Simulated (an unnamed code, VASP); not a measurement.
# ZnSe (Stilleite): VASP beside the unnamed code

Wanted: the spread between two codes on one cell, functional and k mesh. The cell is taken from a series of runs on this material, whose earlier steps may have relaxed, scaled, displaced or heated it; both programs get it as it stands.

Calculated with the unnamed code; plane waves, with VASP 6.6.1 beside it; HF with an exact-exchange share of 1.

## Step 1: Set-up

It takes space group F-43m (No. 216, cubic). Conventional cell: a = 5.668 Å, b = 5.668 Å, c = 5.668 Å, α = 90.00°, β = 90.00°, γ = 90.00°. Nearest to Zn lie 4 Se at 2.45 Å. Nearest to Se lie 4 Zn at 2.45 Å. Farther neighbours and most contacts between anions are not listed.

## Step 2: unnamed code: G0W0 gap, HF with an exact-exchange share of 1

The unnamed code runs on its PAW soft_1 files.

Quasiparticle shifts depend on high empty states and on the cores, so they are the hardest test of two PAW sets.

The input, input.yaml:

```yaml
crystal:
  lattice:
    - [0.0, 2.8338, 2.8338]
    - [2.8338, 0.0, 2.8338]
    - [2.8338, 2.8338, 0.0]
  atoms:
    - { symbol: Zn, position: [0.0, 0.0, 0.0] }
    - { symbol: Se, position: [0.25, 0.25, 0.25] }
kpoints:
  mp_grid: { grid: [6, 6, 6] }
hamiltonian:
  xc: hf
  pseudopotentials: { kind: paw, paw: { folder: soft_1 } }
scf:
  occupations: { method: fixed }
gw:
  n_empty_bands: 189
  ecut_chi: 150.0
  qp_bands: [v2, c2]
  qp_kpoints: band_edges
  screening: { model: contour_deformation }
```

On the command line:

```console
> dft run input.yaml --threads 3 --pin off --max-ram 92160MiB --backend cuda --events-out ev --progress --plain --runs-dir out --devices 1 --max-vram 13GiB
```

Numbers of over 12 decimals in the logs are rounded to 6 here.

Output:

```text
GPUs: using 1 of 1 available (devices: 1).
Engine: dft, x86_64-unknown-linux-gnu
Pseudopotentials: kind: paw
Pseudopotential: Zn, paw, valence charge 12, recommended cutoff 420 eV (normal), soft_1/Zn.paw
Pseudopotential: Se, paw, valence charge 16, recommended cutoff 420 eV (normal), soft_1/Se.paw
Functional definition: HF
  exchange = exact_x
  correlation = 0
davidson cushion auto → on  (no smearing: the cushion is to keep the highest requested band from converging to the state above it; pin scf.eigensolver.cushion to override)
device memory: the entry about to start is reckoned to put 0.5 GiB on a device that reports 38.7 GiB free (of which the cap on the GPU budget leaves the run 13.0 GiB)
GPU FFT provider: cuFFT
GPU libraries: cuBLAS 13.8.2, cuFFT 12.4.0, cuSOLVER 12.3.4
Crystal: 2 atoms, lattice volume = 45.513 Å³
Basis set: ecut = 420 eV, 893 PW (Γ)
Bands: 18, of which v1, the nominal top of the filled ones, is band 14 counted from 1 (13 counted from 0)
Symmetry: 24 space group operations
Space group: F-43m (ITA 216), of the structure as read, at distance tolerance 3.6e-5 Å
k-points: 16 of 216 (time reversal used)
Non-local potential: Zn, projectors of the file, l = 0: 2, l = 1: 2, l = 2: 3, l = 3: 1
Non-local potential: Se, projectors of the file, l = 0: 2, l = 1: 2, l = 2: 3, l = 3: 1
PAW form: soft (Blöchl's): semilocal exchange-correlation on the pseudo side does not see the compensation charge
PAW frozen core: Zn, regenerated for the run's functional, and the local potential with it (the file was generated under x = pbe(κ = 0.804, μ = 0.219515), c = pbe(β = 0.066725))
PAW frozen core: Se, regenerated for the run's functional, and the local potential with it (the file was generated under x = pbe(κ = 0.804, μ = 0.219515), c = pbe(β = 0.066725))
PAW one-centre angular grid: Zn, 590 points (default); XC on 64 Gauss nodes
PAW one-centre angular grid: Se, 590 points (default); XC on 64 Gauss nodes
Initial density: superposition of atomic densities (chi_scale 0.1, normalization cell, long waves kept (reshape's long-wave potential 0.00 eV rms))
Initial wavefunctions: pseudopotential atomic-orbital guess
GPU buffer pool allocated for 19683 grid points (all kernels)
GPU transforms: local potential and band sums: pruned to the plane-wave sphere, on 25×27×27
Functional: x = pbe(κ = 0.804, μ = 0.219515), c = none, warm-up for x = 0 pbe(κ = 0.804, μ = 0.219515) + 1 exact, c = none
SCF iter   1: F=—  HF=-8705.033044 eV  |F-HF|=—  |Δ(HF+E_count)|=         —  Δρ=6.06e-2  dr2=1.03e0  ethr=1.00e-1  ⟨swp⟩=6.8  Hψ=979  notcnv=0
preconditioner: auto → none  [insulator: Δε(μ)=1.168 eV  Ē_g=12.804 eV  n_scr=14 (ndim 8)  ℏωp=23.4 eV  f_vac=0.060]
SCF iter   2: F=—  HF=-8704.847415 eV  |F-HF|=—  |Δ(HF+E_count)|=   1.86e-1  Δρ=2.73e-2  dr2=2.20e-1  ethr=3.69e-3  ⟨swp⟩=4.0  Hψ=870  notcnv=0
SCF iter   3: F=—  HF=-8704.760344 eV  |F-HF|=—  |Δ(HF+E_count)|=   8.71e-2  Δρ=1.20e-2  dr2=3.61e-2  ethr=7.86e-4  ⟨swp⟩=3.0  Hψ=789  notcnv=0
iter 4 solved again at ethr=6.14e-6 eV; its pass at ethr=1.29e-4 eV (dr2=1.72e-3 eV) is discarded
SCF iter   4: F=—  HF=-8704.759110 eV  |F-HF|=—  |Δ(HF+E_count)|=   1.23e-3  Δρ=2.55e-3  dr2=1.72e-3  ethr=6.14e-6  ⟨swp⟩=3.1  Hψ=1553  notcnv=0
SCF iter   5: F=—  HF=-8704.759459 eV  |F-HF|=—  |Δ(HF+E_count)|=   3.49e-4  Δρ=9.76e-4  dr2=2.62e-4  ethr=6.14e-6  ⟨swp⟩=3.0  Hψ=796  notcnv=0
SCF iter   6: F=-8704.759544 eV  HF=-8704.759546 eV  |F-HF|=2.23e-6  |Δ(HF+E_count)|=   8.72e-5  Δρ=6.76e-5  dr2=2.79e-6  ethr=9.37e-7  ⟨swp⟩=3.0  Hψ=763  notcnv=0
SCF 1 stopped early in 6 iterations: F = -8704.759544 eV  dr2 = 2.79e-6
  greatest PAW one-centre occupation: 1.000 electrons in one spin orbital (limit 2), on the Se atom at site 1 (counted from 0), in its partial waves of l = 2
device memory: the entry about to start is reckoned to put 1.2 GiB on a device that reports 38.0 GiB free (of which the cap on the GPU budget leaves the run 13.0 GiB)
GPU FFT provider: cuFFT
GPU libraries: cuBLAS 13.8.2, cuFFT 12.4.0, cuSOLVER 12.3.4
Initial density: handed on by an earlier stage of this run
Initial wavefunctions: those handed on with the density
GPU buffer pool allocated for 19683 grid points (all kernels)
GPU transforms: local potential and band sums: pruned to the plane-wave sphere, on 25×27×27
Functional: x = 0 pbe(κ = 0.804, μ = 0.219515) + 1 exact, c = none
Exchange kernel: α = 1.0000, full range, Wigner–Seitz truncation, v(0) = 15908.8832 eV·Å³, q-mesh 6×6×6, nearest image of the exchange supercell L = 24.05 Å, pair-density grid 18×18×18, without the augmentation charges, whose exchange is taken in its separable form by FFT convolution over the k-point mesh (sized by the pseudopotential files, 24×24×24 at the most), smooth part of the exact exchange by density-matrix convolution in up to 3.21 GiB of GPU memory as planned if the GPU has room (build and FFT work areas not counted)
Frozen-core exchange: fock
[...]
Frozen-core exchange: fock
SCF iter   1: F=—  HF=-8712.457528 eV  |F-HF|=—  |Δ(HF+E_count)|=         —  Δρ=1.21e-4  dr2=4.13e-6  ethr=2.84e-6  ⟨swp⟩=3.1  Hψ=677  notcnv=0
preconditioner: auto → none  [insulator: Δε(μ)=8.988 eV  Ē_g=24.455 eV  n_scr=14 (ndim 8)  ℏωp=23.4 eV  f_vac=0.130]
[...]
NSCF: frozen V_eff on 1 k-points
device memory: the entry about to start is reckoned to put 0.3 GiB on a device that reports 38.1 GiB free (of which the cap on the GPU budget leaves the run 13.0 GiB)
NSCF: frozen V_eff on 1 k-points
hybrid SCF converged: 3 outer / 15 inner (+6 warm-up), last move |dexx| = 9.09e-6 eV, tail = 9.06e-7 eV
Stability not checked: this state was not tested for a lower state beside it, because the functional holds exact exchange (a hybrid, or Hartree-Fock), whose exchange loop this test does not read (fock_operator; see scf.lower_state_search)
Free energy (F): -8712.457535 eV
Frozen-core exchange: fock
Harris-Foulkes:  -8712.457535 eV  (|F-HF|=1.61e-8)
Internal energy: -8712.457535 eV  (E = F + TS)
E sigma→0 (E₀):  -8712.457535 eV
Fermi energy:    3.740375 eV
--- Per-component energies (eV) ---
  E_band       = -692.582007
  E_kinetic    = 253.798310
  E_local      = -4862.169395  (includes V_loc(G=0)·N_el)
  E_nonlocal   = 471.139746
  E_hartree    = 2269.407512
  E_xc         = 0.000000
  E_vxc        = 0.000000  (∫ρ·V_xc dr)
  E_exx        = -491.629972  (= α·E_x^exact, valence–valence)
  E_paw        = -3630.179203  (= ΣΔE_a)
  E_vpaw       = -110.905877  (= ΣTr[D̂ρ^β])
  E_aug_tail   = -0.000714  (compensation charges beyond the density's cutoff)
  E_ewald      = -2720.942845
  E_core_change = -1.880973  (= ΣΔE_core)
  E_smearing   = -0.000000  (= −TS)
  E_closure    = -0.000000  (closes the sum)
  Σ components = -8712.457535   (vs F -8712.457535, Δ=0.00e0)
--- Band table (eV; the first three rows and the last of 16) ---
  k-point 0: bands = [... 10 lower, -9.8973, 3.7404, 3.7404, 3.7404, 12.7307, 17.2720]
  k-point 1: bands = [... 10 lower, -9.8995, 1.6422, 3.4437, 3.4437, 13.9637, 17.3193]
  k-point 2: bands = [... 10 lower, -9.7847, -1.4012, 2.9211, 2.9211, 14.1020, 17.9163]
  k-point 15: bands = [... 10 lower, -9.2438, -2.0125, 0.3415, 0.6840, 15.0635, 16.3636]
  guard bands above this table: 2 of the run's 18 bands. The solve was not asked for them (output.publish_guard_bands: true or output.eigenvalues: true publishes all)
--- G₀W₀: contour deformation, 5 samples at zero and on the imaginary axis and 2 off it, 216 q-points, 189 empty bands' worth ---
  eigenvalues of the whole cell's RPA ε∞ on this k-mesh (on a slab, of 1 + 4πα/V) = 2.7026, 2.7026, 2.7026; static W/v taken at q = 0 is 0.370020
  bands read: the sum over 203 bands ends inside a degenerate multiplet in 4 slots, whose members it reads at an even weight; the widest, k=0: bands 202 to 204 (counted from 1) at 2/3 each
  gw.qp_kpoints: band_edges: 9 of 16 stored k-points solved, in 1 pass; an edge of the gap read off the rows below is read off those points alone
    valence top: of the k-points left out ik 7 came nearest to being solved in a further pass, in band 14 (counted from 1, as in the quasiparticle table): it holds the edge there only if its correction is more favourable than any solved in that band by at least 0.877 eV; those differ by 0.207 eV
    conduction bottom: of the k-points left out ik 10 came nearest to being solved in a further pass, in band 15 (counted from 1, as in the quasiparticle table): it holds the edge there only if its correction is more favourable than any solved in that band by at least 1.235 eV; those differ by 0.451 eV
    ik  band        ε_KS         Σx   Σc(E_QP)       V_xc       Z   E_QP_lin       E_QP  E_QP is
     0    13      3.7404   -19.5479     1.1022   -19.5217  0.8850     4.8131     4.8164  root
     0    14      3.7404   -19.5479     1.1022   -19.5217  0.8850     4.8131     4.8164  root
     0    15     12.7307    -7.7489    -2.9900    -7.7807  0.8978     9.7948     9.7726  root
     0    16     17.2720    -6.1817    -3.0441    -6.1944  0.8925    14.2678    14.2406  root
     1    13      3.4437   -19.2803     1.1182   -19.2565  0.8845     4.5347     4.5382  root
     1    14      3.4437   -19.2803     1.1182   -19.2565  0.8845     4.5347     4.5382  root
     1    15     13.9637    -7.7027    -3.0223    -7.7246  0.8953    10.9872    10.9632  root
     1    16     17.3193    -6.5899    -3.0925    -6.5969  0.8904    14.2633    14.2338  root
     2    13      2.9211   -18.8590     1.1525   -18.8384  0.8833     4.0492     4.0530  root
     2    14      2.9211   -18.8590     1.1525   -18.8384  0.8833     4.0492     4.0530  root
     2    15     14.1020    -7.2368    -2.9721    -7.2577  0.8964    11.1738    11.1508  root
     2    16     17.9163    -6.0440    -3.0539    -6.0533  0.8912    14.9006    14.8717  root
     3    13      2.6902   -18.6833     1.1688   -18.6622  0.8827     3.8339     3.8379  root
     3    14      2.6902   -18.6833     1.1688   -18.6622  0.8827     3.8339     3.8379  root
     3    15     13.9102    -7.2975    -2.9397    -7.3181  0.8970    11.0133    10.9912  root
     3    16     17.6801    -5.9355    -3.0024    -5.9452  0.8924    14.7149    14.6874  root
     4    13      2.9133   -18.8384     1.1552   -18.8183  0.8834     4.0446     4.0484  root
     4    14      2.9133   -18.8384     1.1552   -18.8183  0.8834     4.0446     4.0484  root
     4    15     14.6718    -7.7158    -3.0387    -7.7307  0.8935    11.6735    11.6480  root
     4    16     15.9424    -6.3629    -2.9937    -6.3773  0.8944    12.9883    12.9632  root
     6    13      1.4924   -18.0633     1.2648   -18.0520  0.8799     2.7408     2.7460  root
     6    14      2.2153   -18.3155     1.2042   -18.2970  0.8817     3.3967     3.4011  root
     6    15     14.9817    -6.9871    -2.9539    -7.0012  0.8952    12.0657    12.0418  root
     6    16     16.9533    -6.0630    -3.0175    -6.0696  0.8919    13.9706    13.9424  root
[...]
9    13      1.5948   -17.8836     1.2572   -17.8687  0.8801     2.8320     2.8371  root
     9    14      1.5948   -17.8836     1.2572   -17.8687  0.8801     2.8320     2.8371  root
     9    15     14.0679    -5.4576    -2.7748    -5.4728  0.8994    11.3289    11.3083  root
     9    16     15.1191    -6.8204    -2.9083    -6.8334  0.8954    12.2469    12.2238  root
    12    13      1.0446   -17.4915     1.2994   -17.4756  0.8785     2.3224     2.3281  root
    12    14      1.0446   -17.4915     1.2994   -17.4756  0.8785     2.3224     2.3281  root
    12    15     13.3226    -5.4205    -2.6764    -5.4358  0.9010    10.6802    10.6615  root
    12    16     14.5009    -6.7611    -2.8230    -6.7754  0.8974    11.7131    11.6923  root
```

It took 39 s on 1 × NVIDIA H100 80GB HBM3 (shared by up to 6 runs) with 3 threads of AMD EPYC 7R13 (Zen 3), shared host; peak memory 1.5 GiB.

[end of part 1 of 2]

[Lines on the potential files, build, host, timing and source positions are cut from VASP's logs without a mark.]

[Logs are printed without paths, hosts, clocks, repeated set-up lines and the standing remarks that a program may print on its own settings, such as how far it seeks lower states.]

[Hosts, paths, dates, database ids (printed as entryN), source tags and the programs' standing remarks are cut or masked in the printed files.]

[VASP runs that did not converge can be left out without a line of their own.]
